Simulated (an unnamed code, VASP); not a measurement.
**RbCl in two plane-wave programs**

Wanted: the spread between two codes on one cell, functional and k mesh.

Calculated with the unnamed code; plane waves, with VASP 6.6.1 beside it; band structure at HSE06.

### Step 1. The structure

It takes space group Fm-3m (No. 225, cubic). The conventional cell has a = 6.579 Å, b = 6.579 Å, c = 6.579 Å, α = 90.00°, β = 90.00°, γ = 90.00°. Nearest to Rb lie 6 Cl at 3.29 Å. Nearest to Cl lie 6 Rb at 3.29 Å. Farther neighbours and most contacts between anions are not listed.

### Step 2. The unnamed code: band structure, HSE06

The unnamed code runs on its default PAW (the set named soft_2) files.

Levels along a path test the potential and the projectors away from the mesh points.

input.yaml

```yaml
crystal:
  lattice:
    - [0.0, 3.2895, 3.2895]
    - [3.2895, 0.0, 3.2895]
    - [3.2895, 3.2895, 0.0]
  atoms:
    - { symbol: Rb, position: [0.0, 0.0, 0.0] }
    - { symbol: Cl, position: [0.5, 0.5, 0.5] }
hamiltonian:
  xc: { exchange: pbe, correlation: pbe, exx: { coeff: 0.25, omega: 0.2 } }
  pseudopotentials: { kind: paw }
kpoints:
  mp_grid: { grid: [4, 4, 4] }
  band_path:
    path:
      - [0.0, 0.0, 0.0]
      - [0.5, 0.0, 0.5]
      - [0.5, 0.22222, 0.72222]
      - [0.40278, 0.34722, 0.75]
      - [0.125, 0.125, 0.25]
      - [0.27778, 0.27778, 0.27778]
      - [0.55556, 0.38889, 0.55556]
      - [0.58333, 0.25, 0.66667]
      - [0.5, 0.30556, 0.69444]
      - [0.48611, 0.48611, 0.52778]
      - [0.625, 0.25, 0.625]
      - [0.5, 0.0, 0.5]
    npoints: 1
scf:
  occupations: { method: gaussian, width: 0.03 }
  n_extra_bands: 7
output:
  forces: true
  stress: true
  eigenvalues: true
```

On the command line:

```bash
> dft run input.yaml --threads 4 --pin off --max-ram 9216MiB --backend cpu --events-out ev --progress --plain --runs-dir out
```

Numbers of over 12 decimals in the logs are rounded to 6 here.

What it wrote:

```text
Warning: output.stress: scf.convergence.dr2_threshold = 1e-7 eV (the SCF's general default) is looser than the 2e-10 eV advised for a printed stress (1e-10 eV for each atom of the cell: 2). What an SCF threshold leaves in a stress goes as its square root, and in the free energy as the threshold itself, and one threshold admits the most on a small cell: [figures from the program's tests cut] Set scf.convergence.dr2_threshold to 2e-10 eV or tighter. The threshold is an SCF's pass mark: one that does not reach it within its budget of iterations ends unconverged, or closes short of it on a stop that the run arms, and scf.convergence.dr2_threshold's page says what that costs each kind of run
Warning: output.stress: scf.exx.energy_threshold = 1e-6 eV is looser than the 2e-8 eV advised for a stress under a hybrid functional (1e-8 eV for each atom of the cell: 2). Every SCF of the exchange loop can meet its threshold on dr2 while the loop round them stops early: no threshold on dr2 bounds what that leaves in the stress. Set scf.exx.energy_threshold to 2e-8 eV or tighter. The threshold is the loop's pass mark: a loop that does not reach it within its budget of cycles ends unconverged, and scf.exx.energy_threshold's page has the law
scf.n_extra_bands = 7 over 8 filled bands (N_el = 16.0): the run solves 15 bands
Engine: dft, aarch64-unknown-linux-gnu
Pseudopotentials: kind: paw
Pseudopotential: Rb, paw, valence charge 9, recommended cutoff 420 eV (normal), Rb.paw
Pseudopotential: Cl, paw, valence charge 7, recommended cutoff 420 eV (normal), Cl.paw
Functional definition: unnamed
  parameter a_1 = 0.25
  parameter omega_1 = 0.2/angstrom
  exchange = pbe_x + (-a_1)*pbe_x_sr(omega_1) + a_1*exact_x_sr(omega_1)
  correlation = pbe_c
Crystal: 2 atoms, lattice volume = 71.190 Å³
Basis set: ecut = 420 eV, 1411 PW (Γ), exchange–correlation on 64×64×64 points (8 copies of the dense FFT grid, shifted against one another)
Bands: 15, of which v1, the nominal top of the filled ones, is band 8 counted from 1 (7 counted from 0)
Symmetry: 48 space group operations
Space group: Fm-3m (ITA 225), of the structure as read, at distance tolerance 4.1e-5 Å
k-points: 8 of 64
Non-local potential: Rb, projectors of the file, l = 0: 3, l = 1: 2, l = 2: 2
Non-local potential: Cl, projectors of the file, l = 0: 2, l = 1: 2, l = 2: 2
PAW form: soft (Blöchl's): semilocal exchange-correlation on the pseudo side does not see the compensation charge
PAW frozen core: Rb, regenerated for the run's functional, and the local potential with it (the file was generated under x = pbe(κ = 0.804, μ = 0.219515), c = pbe(β = 0.066725))
PAW frozen core: Cl, regenerated for the run's functional, and the local potential with it (the file was generated under x = pbe(κ = 0.804, μ = 0.219515), c = pbe(β = 0.066725))
PAW one-centre angular grid: Rb, 110 points (default); XC on 64 Gauss nodes
PAW one-centre angular grid: Cl, 110 points (default); XC on 64 Gauss nodes
Initial density: superposition of atomic densities (neutral atoms: chi_scale 0, normalization atom), corrected by the library's trained network
Initial wavefunctions: pseudopotential atomic-orbital guess
Functional: x = pbe(κ = 0.804, μ = 0.219515), c = pbe(β = 0.066725), warm-up for x = pbe(κ = 0.804, μ = 0.219515) + 0.25 (exact − pbe) at short range (hse, ω = 0.2 Å⁻¹), c = pbe(β = 0.066725)
SCF iter   1: F=—  HF=-4350.753814 eV  |F-HF|=—  |Δ(HF+E_count)|=         —  Δρ=1.01e-3  dr2=7.98e-4  ethr=1.77e-3  ⟨swp⟩=2.0  Hψ=907  notcnv=0
preconditioner: auto → none  [insulator: Δε(μ)=4.994 eV  Ē_g=14.926 eV  σ=0.030 eV  W_gap=1.00  n_scr=14 (ndim 8)  ℏωp=16.5 eV  f_vac=0.104  D(μ)=0.00/eV (n_scr^D=0)]
iter 2 solved again at ethr=2.07e-7 eV; its pass at ethr=4.99e-6 eV (dr2=3.31e-5 eV) is discarded
SCF iter   2: F=-4350.753548 eV  HF=-4350.753556 eV  |F-HF|=8.75e-6  |Δ(HF+E_count)|=   2.58e-4  Δρ=2.31e-4  dr2=3.08e-5  ethr=2.07e-7  ⟨swp⟩=2.6  Hψ=458  notcnv=0  defer=1
SCF 1 stopped early in 2 iterations: F = -4350.753548 eV  dr2 = 3.08e-5
  greatest PAW one-centre occupation: 0.973 electrons in one spin orbital (limit 2), on the Rb atom at site 0 (counted from 0), in its partial waves of l = 0
Initial density: handed on by an earlier stage of this run
Initial wavefunctions: those handed on with the density
Functional: x = pbe(κ = 0.804, μ = 0.219515) + 0.25 (exact − pbe) at short range (hse, ω = 0.2 Å⁻¹), c = pbe(β = 0.066725)
Exchange kernel: α = 0.2500, screened, ω = 0.2000 Å⁻¹, Wigner–Seitz truncation, v(0) = 1121.9529 eV·Å³, q-mesh 4×4×4, nearest image of the exchange supercell L = 18.61 Å, pair-density grid 18×18×18, without the augmentation charges, whose exchange is taken in its separable form by FFT convolution over the k-point mesh (sized by the pseudopotential files, 27×27×27 at the most), smooth part of the exact exchange by density-matrix convolution
Frozen-core exchange: fock
SCF iter   1: F=—  HF=-4354.024044 eV  |F-HF|=—  |Δ(HF+E_count)|=         —  Δρ=2.21e-3  dr2=3.13e-3  ethr=1.92e-6  ⟨swp⟩=8.6  Hψ=614  notcnv=0
preconditioner: auto → none  [insulator: Δε(μ)=6.333 eV  Ē_g=16.820 eV  σ=0.030 eV  W_gap=1.00  n_scr=14 (ndim 8)  ℏωp=16.5 eV  f_vac=0.104  D(μ)=0.00/eV (n_scr^D=0)]
SCF iter   2: F=—  HF=-4354.023199 eV  |F-HF|=—  |Δ(HF+E_count)|=   8.44e-4  Δρ=1.07e-3  dr2=5.97e-4  ethr=1.92e-6  ⟨swp⟩=3.0  Hψ=236  notcnv=0
SCF iter   3: F=—  HF=-4354.024544 eV  |F-HF|=—  |Δ(HF+E_count)|=   1.34e-3  Δρ=3.36e-4  dr2=1.17e-4  ethr=1.92e-6  ⟨swp⟩=3.2  Hψ=256  notcnv=0  defer=1
SCF iter   4: F=-4354.024514 eV  HF=-4354.024513 eV  |F-HF|=1.39e-7  |Δ(HF+E_count)|=   3.01e-5  Δρ=3.21e-5  dr2=1.39e-6  ethr=6.88e-7  ⟨swp⟩=3.0  Hψ=214  notcnv=0
SCF 2 stopped early in 4 iterations: F = -4354.024514 eV  dr2 = 1.39e-6
hybrid outer 1: dexx = +1.544e-3 eV, tail = 4.70e-6 eV
Exchange kernel: α = 0.2500, screened, ω = 0.2000 Å⁻¹, Wigner–Seitz truncation, v(0) = 1121.9529 eV·Å³, q-mesh 4×4×4, nearest image of the exchange supercell L = 18.61 Å, pair-density grid 18×18×18, without the augmentation charges, whose exchange is taken in its separable form by FFT convolution over the k-point mesh (sized by the pseudopotential files, 27×27×27 at the most), smooth part of the exact exchange by density-matrix convolution
Frozen-core exchange: fock
SCF iter   1: F=—  HF=-4354.024516 eV  |F-HF|=—  |Δ(HF+E_count)|=         —  Δρ=2.02e-5  dr2=4.89e-7  ethr=1.47e-7  ⟨swp⟩=5.4  Hψ=374  notcnv=0
preconditioner: auto → none  [insulator: Δε(μ)=6.324 eV  Ē_g=16.818 eV  σ=0.030 eV  W_gap=1.00  n_scr=14 (ndim 8)  ℏωp=16.5 eV  f_vac=0.106  D(μ)=0.00/eV (n_scr^D=0)]
SCF iter   2: F=—  HF=-4354.024516 eV  |F-HF|=—  |Δ(HF+E_count)|=   9.17e-8  Δρ=4.11e-6  dr2=1.29e-8  ethr=2.84e-9  ⟨swp⟩=3.0  Hψ=210  notcnv=0
SCF iter   3: F=-4354.024516 eV  HF=-4354.024516 eV  |F-HF|=4.44e-10  |Δ(HF+E_count)|=   2.42e-9  Δρ=1.34e-6  dr2=6.61e-9  ethr=4.24e-11  ⟨swp⟩=3.0  Hψ=259  notcnv=0
SCF 3 converged in 3 iterations: F = -4354.024516 eV  dr2 = 6.61e-9
  Residual-converged pass: ⟨swp⟩=3.0  Hψ=200  notcnv=0  max |occ|·‖R‖ = 2.1e-6 eV (tolerance 2.4e-6 eV)  dr2=6.61e-9  dr2_onsite=1.11e-10  max |Δocc| = 0.0e0
hybrid outer 2: dexx = +5.918e-8 eV, tail = 1.39e-8 eV, Δε = 1.08e-3 eV (about 7.73e-5 eV left of the loop's levels)
NSCF: frozen V_eff on 12 k-points
hybrid SCF converged: 2 outer / 7 inner (+2 warm-up), last move |dexx| = 5.92e-8 eV, tail = 1.39e-8 eV
Stability not checked: this state was not tested for a lower state beside it, because the functional holds exact exchange (a hybrid, or Hartree-Fock), whose exchange loop this test does not read (fock_operator; see scf.lower_state_search)
Free energy (F): -4354.024516 eV
Frozen-core exchange: fock
Harris-Foulkes:  -4354.024516 eV  (|F-HF|=4.44e-10)
Internal energy: -4354.024516 eV  (E = F + TS)
E sigma→0 (E₀):  -4354.024516 eV
Fermi energy:    3.173076 eV
--- Per-component energies (eV) ---
  E_band       = -129.697358
  E_kinetic    = 355.163283
  E_local      = -808.264432  (includes V_loc(G=0)·N_el)
  E_nonlocal   = 200.852925
  E_hartree    = 220.734558
  E_xc         = -191.662621
  E_vxc        = -207.684594  (∫ρ·V_xc dr)
  E_exx        = -35.639312  (= α·E_x^exact, valence–valence)
  E_paw        = -3292.189255  (= ΣΔE_a)
  E_vpaw       = -39.955868  (= ΣTr[D̂ρ^β])
  E_aug_tail   = 0.000089  (compensation charges beyond the density's cutoff)
  E_ewald      = -802.539380
  E_core_change = -0.480372  (= ΣΔE_core)
  E_smearing   = -0.000000  (= −TS)
  E_closure    = -0.000000  (closes the sum)
  Σ components = -4354.024516   (vs F -4354.024516, Δ=0.00e0)
--- Forces (eV/Å), atoms counted from 1 ---
  atom   1  Rb    -0.00000000     0.00000000     0.00000000
  atom   2  Cl     0.00000000    -0.00000000    -0.00000000
  max |Σ_I F_I| component: 9.27e-30 eV/Å
--- Stress (GPa, compression-positive) ---
        0.600590       0.000000      -0.000000
        0.000000       0.600590       0.000000
       -0.000000      -0.000000       0.600590
  P = ⅓ Tr σ = 0.6006 GPa (6.006 kbar)
--- Band table (eV; the first three rows and the last of 8) ---
  k-point 0: bands = [... 4 lower, -8.3642, 0.0112, 0.0112, 0.0112, 6.3348, 9.4398, 9.4398, 9.4398, ... 3 higher]
  k-point 1: bands = [... 4 lower, -8.3471, -0.4729, -0.1700, -0.1700, 7.6199, 9.1635, 10.2328, 10.2328, ... 3 higher]
  k-point 2: bands = [... 4 lower, -8.3305, -0.8749, -0.3402, -0.3402, 9.0797, 9.4096, 11.7599, 11.7599, ... 3 higher]
  k-point 7: bands = [... 4 lower, -8.3470, -0.4478, -0.2348, -0.2348, 9.0499, 9.0499, 10.8739, 10.9454, ... 3 higher]
```

Run time: 29 s. Hardware: 4 threads of Arm Neoverse N1, shared host; peak memory 0.68 GiB; 1.7 min of CPU time.

### Step 3. VASP: band structure, HSE06

The same cell, functional, mesh and smearing now go to VASP, with its own data sets and cutoff.

Lines of VASP's logs that name or quote its potential files are left out.

INCAR

```
SYSTEM = RbCl
PREC = Accurate
ENCUT = 350
EDIFF = 1E-06
NELM = 100
ISMEAR = 0
SIGMA = 0.03
LREAL = .FALSE.
ALGO = Normal
LHFCALC = .TRUE.
AEXX = 0.25
GGA = PE
HFSCREEN = 0.2
LASPH = .TRUE.
NBANDS = 14
PRECFOCK = Fast
LORBIT = 11
LWAVE = .FALSE.
LCHARG = .FALSE.
KPAR = 4
```

POSCAR

```
RbCl
1.0
    0.0000000000      3.2895000000      3.2895000000
    3.2895000000      0.0000000000      3.2895000000
    3.2895000000      3.2895000000      0.0000000000
Rb Cl
1 1
Direct
    0.0000000000      0.0000000000      0.0000000000
    0.5000000000      0.5000000000      0.5000000000
```

KPOINTS

```
Automatic mesh
0
Gamma
4 4 4
0 0 0
```

KPOINTS_OPT

```
Line mode
10
Line-mode
Reciprocal
  0.00000000   0.00000000   0.00000000 GAMMA
  0.50000000   0.00000000   0.50000000 X

  0.50000000   0.00000000   0.50000000 X
  0.50000000   0.25000000   0.75000000 W

  0.50000000   0.25000000   0.75000000 W
  0.37500000   0.37500000   0.75000000 K

  0.37500000   0.37500000   0.75000000 K
  0.00000000   0.00000000   0.00000000 GAMMA

  0.00000000   0.00000000   0.00000000 GAMMA
  0.50000000   0.50000000   0.50000000 L

  0.50000000   0.50000000   0.50000000 L
  0.62500000   0.25000000   0.62500000 U

  0.62500000   0.25000000   0.62500000 U
  0.50000000   0.25000000   0.75000000 W

  0.50000000   0.25000000   0.75000000 W
  0.50000000   0.50000000   0.50000000 L

  0.50000000   0.50000000   0.50000000 L
  0.37500000   0.37500000   0.75000000 K

  0.62500000   0.25000000   0.62500000 U
  0.50000000   0.00000000   0.50000000 X
```

PAW data sets: Rb_sv and Cl (PBE family, release 64).

On the command line:

```bash
> mpirun -np 4 vasp_std
```

What it wrote:

```text
[banner, memory and clock lines left out]
running    4 mpi-ranks, on    1 nodes
 distrk:  each k-point on    1 cores,    4 groups
 distr:  one band on    1 cores,    1 groups

 POSCAR found type information on POSCAR RbCl
 POSCAR found :  2 types and       2 ions
 LDA part: xc-table for (Slater+PW92), standard interpolation
 found WAVECAR, reading the header
 POSCAR, INCAR and KPOINTS ok, starting setup
 FFT: planning ... GRIDC
 FFT: planning ... GRID_SOFT
 FFT: planning ... GRID
 reading WAVECAR
 the WAVECAR file was read successfully
 initial charge from wavefunction
 entering main loop
       N       E                     dE             d eps       ncg     rms          rms(c)
DAV:   1    -0.776040677877E+01   -0.77604E+01   -0.46230E-01   236   0.549E+00    0.145E+00
DAV:   2    -0.775977071141E+01    0.63607E-03   -0.12730E-02   266   0.793E-01    0.103E+00
DAV:   3    -0.775589449037E+01    0.38762E-02   -0.48066E-03   260   0.393E-01    0.668E-01
DAV:   4    -0.775542914171E+01    0.46535E-03   -0.13126E-03   254   0.209E-01    0.430E-01
DAV:   5    -0.775533852480E+01    0.90617E-04   -0.17287E-04   338   0.864E-02    0.256E-01
DAV:   6    -0.775530928053E+01    0.29244E-04   -0.35107E-05   250   0.502E-02    0.145E-01
DAV:   7    -0.775530660431E+01    0.26762E-05   -0.14758E-05   258   0.325E-02    0.808E-02
DAV:   8    -0.775530934050E+01   -0.27362E-05   -0.54119E-06   236   0.201E-02    0.454E-02
DAV:   9    -0.775531208301E+01   -0.27425E-05   -0.24021E-06   230   0.133E-02    0.258E-02
DAV:  10    -0.775531398835E+01   -0.19053E-05   -0.11066E-06   196   0.865E-03    0.150E-02
DAV:  11    -0.775531510372E+01   -0.11154E-05   -0.56310E-07   166   0.625E-03    0.884E-03
DAV:  12    -0.775531570107E+01   -0.59735E-06   -0.27953E-07   172   0.437E-03
   1 F= -.77553157E+01 E0= -.77553157E+01  d E =-.577890E-19
 Start KPOINTS_OPT (optional k-point list driver)
k-point batch [1-8\100]
       N       E                     dE             ncg
DAV:   1    -0.692709051763E+03   -0.17664E+04      224
DAV:   2    -0.133307444065E+04   -0.64037E+03      312
DAV:   3    -0.139438290668E+04   -0.61308E+02      278
DAV:   4    -0.139627966224E+04   -0.18968E+01      330
DAV:   5    -0.139630659331E+04   -0.26931E-01      260
DAV:   6    -0.139630702650E+04   -0.43318E-03      342
DAV:   7    -0.139630703345E+04   -0.69578E-05      250
DAV:   8    -0.139630703351E+04   -0.56744E-07      160
[...]
k-point batch [97-100\100]
       N       E                     dE             ncg
DAV:   1     0.136050712141E+04   -0.20596E+04      112
DAV:   2     0.107216752330E+04   -0.28834E+03      158
DAV:   3     0.104545711095E+04   -0.26710E+02      148
DAV:   4     0.104481841834E+04   -0.63869E+00      180
DAV:   5     0.104481104563E+04   -0.73727E-02      160
DAV:   6     0.104481097696E+04   -0.68664E-04      168
DAV:   7     0.104481097614E+04   -0.82788E-06       98
```

(Continued in part 2 of 2.)

[Lines on the potential files, build, host, timing and source positions are cut from VASP's logs without a mark.]

[Logs are printed without paths, hosts, clocks, repeated set-up lines and the standing remarks that a program may print on its own settings, such as how far it seeks lower states.]

[Hosts, paths, dates, database ids (printed as entryN), source tags and the programs' standing remarks are cut or masked in the printed files.]
